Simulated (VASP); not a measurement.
# LiCuOF (P4/mmm) in VASP: notebook, part 2 of 2

VASP 6.6.1. Earlier steps stand in the parts before.

### 4 Single point, r2SCAN

This run uses another cell than the first one, of 10.74 Å³/atom.

File POSCAR:

```
LiCuOF
1.0
    2.9342229000      0.0000000000      0.0000000000
    0.0000000000      2.9342229000      0.0000000000
    0.0000000000      0.0000000000      4.9883930000
Li Cu O F
1 1 1 1
Direct
    0.5000000000      0.5000000000      0.5000000000
    0.0000000000      0.0000000000      0.0000000000
    0.5000000000      0.5000000000      0.0000000000
    0.0000000000      0.0000000000      0.5000000000
```

File INCAR.step1:

```
SYSTEM = LiCuOF
  PREC = Accurate
  ENCUT = 520
  ISMEAR = 1
  SIGMA = 0.02
  LREAL = .False.
  LASPH = .True.
  NELM = 80
  NBANDS = 22
  GGA = PE
  ALGO = Normal
  EDIFF = 1E-4
  LWAVE = .True.
  LCHARG = .False.
```

File INCAR.step2:

```
SYSTEM = LiCuOF
  PREC = Accurate
  ENCUT = 520
  EDIFF = 1E-7
  ISMEAR = 1
  SIGMA = 0.02
  LREAL = .False.
  LASPH = .True.
  NELM = 80
  ALGO = Normal
  ISIF = 2
  LWAVE = .False.
  LCHARG = .False.
  METAGGA = R2SCAN
  LMIXTAU = .True.
  NBANDS = 22
  ISTART = 1
```

File KPOINTS:

```
regular mesh
0
Gamma
  12 12 7
  0 0 0
```

Potentials or basis: VASP PAW PBE potentials, release 64 (Li_sv, Cu, O, F).

On the command line:

```bash
$ cat potpaw_PBE.64/Li_sv/POTCAR potpaw_PBE.64/Cu/POTCAR potpaw_PBE.64/O/POTCAR potpaw_PBE.64/F/POTCAR > POTCAR
$ cp INCAR.step1 INCAR
$ mpirun -np 1 vasp_std > vasp.out
$ cp INCAR.step2 INCAR
$ mpirun -np 1 vasp_std > vasp.out
```

OUTCAR:

```text
SYSTEM = LiCuOF
   PREC = Accurate
   ENCUT = 520
   EDIFF = 1E-7
   ISMEAR = 1
   LREAL = .False.
   LASPH = .True.
   NELM = 80
   ISIF = 2
   METAGGA = R2SCAN
   ISTART = 1

 ion  position               nearest neighbor table
   1  0.500  0.500  0.500-   4 2.07   4 2.07   4 2.07   4 2.07
   2  0.000  0.000  0.000-   3 2.07   3 2.07   3 2.07   3 2.07
   3  0.500  0.500  0.000-   2 2.07   2 2.07   2 2.07   2 2.07
   4  0.000  0.000  0.500-   1 2.07   1 2.07   1 2.07   1 2.07

  LATTYP: Found a simple tetragonal cell.
 ALAT       =     2.9342229000
 C/A-ratio  =     1.7000729563

  Lattice vectors:

 A1 = (   2.9342229000,   0.0000000000,   0.0000000000)
 A2 = (   0.0000000000,   2.9342229000,   0.0000000000)
 A3 = (   0.0000000000,   0.0000000000,   4.9883930000)

Analysis of symmetry for initial positions (statically):
=====================================================================
 Subroutine PRICEL returns:
 Original cell was already a primitive cell.

[... 167 lines left out ...]
  ---------------------------------------------------
  ext. energy  EPLUGINS =         0.00000000
  ---------------------------------------------------
  free energy    TOTEN  =       -29.34985624 eV

  energy without entropy =      -29.34974420  energy(sigma->0) =      -29.34981889

 E-fermi :   1.9353     XC(G=0): -10.7746

 val. band max:        1.9324108625   @ k =   0.5000   0.2500   0.4286
 cond. band min:       1.9384583192   @ k =   0.4167   0.2500   0.4286
 fundamental gap:      0.0060474567
 Fermi energy:         1.9353219866

 k-point     1 :       0.0000    0.0000    0.0000
  band No.  band energies     occupation
      1     -43.5703      2.00000
      2     -21.6053      2.00000
      3     -16.9265      2.00000
      4      -3.1437      2.00000
      5      -1.5127      2.00000
      6      -1.5127      2.00000
[... 589 lines left out ...]
     21      16.8901      0.00000
     22      17.6633      0.00000

 [... further k-points ...]
[... 5 lines left out ...]
  --------------------------------------------------------------------------------------
  -------------------------------------------------------------------------------------
  Total       -5.2899112     -5.2899112     -1.8431207      0.0000000      0.0000000     -0.0000000
  in kB     -197.3386253   -197.3386253    -68.7570910      0.0000000      0.0000000     -0.0000000
  external PRESSURE =    -154.4781139 kB  Pullay stress =       0.0000000 kB

 VOLUME and BASIS-vectors are now :
 -----------------------------------------------------------------------------
  energy-cutoff  :      520.00
  volume of cell :       42.95
      direct lattice vectors                 reciprocal lattice vectors
     2.934222900  0.000000000  0.000000000     0.340805738  0.000000000  0.000000000
     0.000000000  2.934222900  0.000000000     0.000000000  0.340805738  0.000000000
     0.000000000  0.000000000  4.988393000     0.000000000  0.000000000  0.200465360

 POSITION                                       TOTAL-FORCE (eV/Angst)
 -----------------------------------------------------------------------------------
      1.46711      1.46711      2.49420         0.000000      0.000000      0.000000
      0.00000      0.00000      0.00000         0.000000      0.000000      0.000000
      1.46711      1.46711      0.00000         0.000000      0.000000      0.000000
      0.00000      0.00000      2.49420         0.000000      0.000000      0.000000
 -----------------------------------------------------------------------------------
    total drift:                                0.000000     -0.000000     -0.000000

  FREE ENERGIE OF THE ION-ELECTRON SYSTEM (eV)
  ---------------------------------------------------
  free  energy   TOTEN  =       -29.3498562381 eV

  energy  without entropy=      -29.3497442026  energy(sigma->0) =      -29.34981889
```

OUTCAR.step1:

```text
SYSTEM = LiCuOF
   PREC = Accurate
   ENCUT = 520
   ISMEAR = 1
   LREAL = .False.
   LASPH = .True.
[... 830 lines left out ...]
      0.00000      0.00000      0.00000         0.000000      0.000000      0.000000
      1.46711      1.46711      0.00000         0.000000      0.000000      0.000000
      0.00000      0.00000      2.49420         0.000000      0.000000      0.000000
 -----------------------------------------------------------------------------------
    total drift:                                0.000000     -0.000000     -0.000000

  FREE ENERGIE OF THE ION-ELECTRON SYSTEM (eV)
  ---------------------------------------------------
  free  energy   TOTEN  =       -18.8255597016 eV

  energy  without entropy=      -18.8255028855  energy(sigma->0) =      -18.82554076
```

Wall time 2.4 min (1 thread of Intel Xeon 6975P-C (Granite Rapids), shared host); peak memory 0.24 GiB.

What came out:

```yaml
Free_energy: -29.3499 eV
Band_gap_on_the_k_mesh: zero (an odd number of electrons rules out a gap without spin polarisation)
```

Caveat: the cutoff is under 1.25 times the usual one of these potentials, so pressure, stress and relaxed cells hold a basis-set (Pulay) error; the PAW data sets were made with another functional, which shifts forces and pressure a little; an odd number of electrons without spin polarisation forces a metal; a magnetic or distorted state may lie lower; semilocal functionals often make such compounds metallic where correlation or magnetic order opens a gap, which also shifts bond lengths. With open d or f shells a metallic result of r2SCAN can be an artefact of self-interaction; +U or a hybrid may open a gap.

### 5 The runs side by side

```csv
cell,gap on the mesh (eV)
"a = 2.841, b = 2.841, c = 4.988 Å, 4 atoms",none
"a = 2.888, b = 2.888, c = 4.988 Å, 4 atoms",none
"a = 2.934, b = 2.934, c = 4.988 Å, 4 atoms",none
```

Alike in all rows: task single point; level r2SCAN; potentials or basis VASP PAW PBE potentials, release 64 (Li_sv, Cu, O, F); no spin polarisation; k mesh 12 × 12 × 7; cutoff (eV) 520; smearing methfessel-paxton 0.02 eV.

Caveats: the cutoff is under 1.25 times the usual one of these potentials, so pressure, stress and relaxed cells hold a basis-set (Pulay) error; the PAW data sets were made with another functional, which shifts forces and pressure a little; an odd number of electrons without spin polarisation forces a metal; a magnetic or distorted state may lie lower; semilocal functionals often make such compounds metallic where correlation or magnetic order opens a gap, which also shifts bond lengths.

Absolute energies hang on the potentials; compare differences alone.
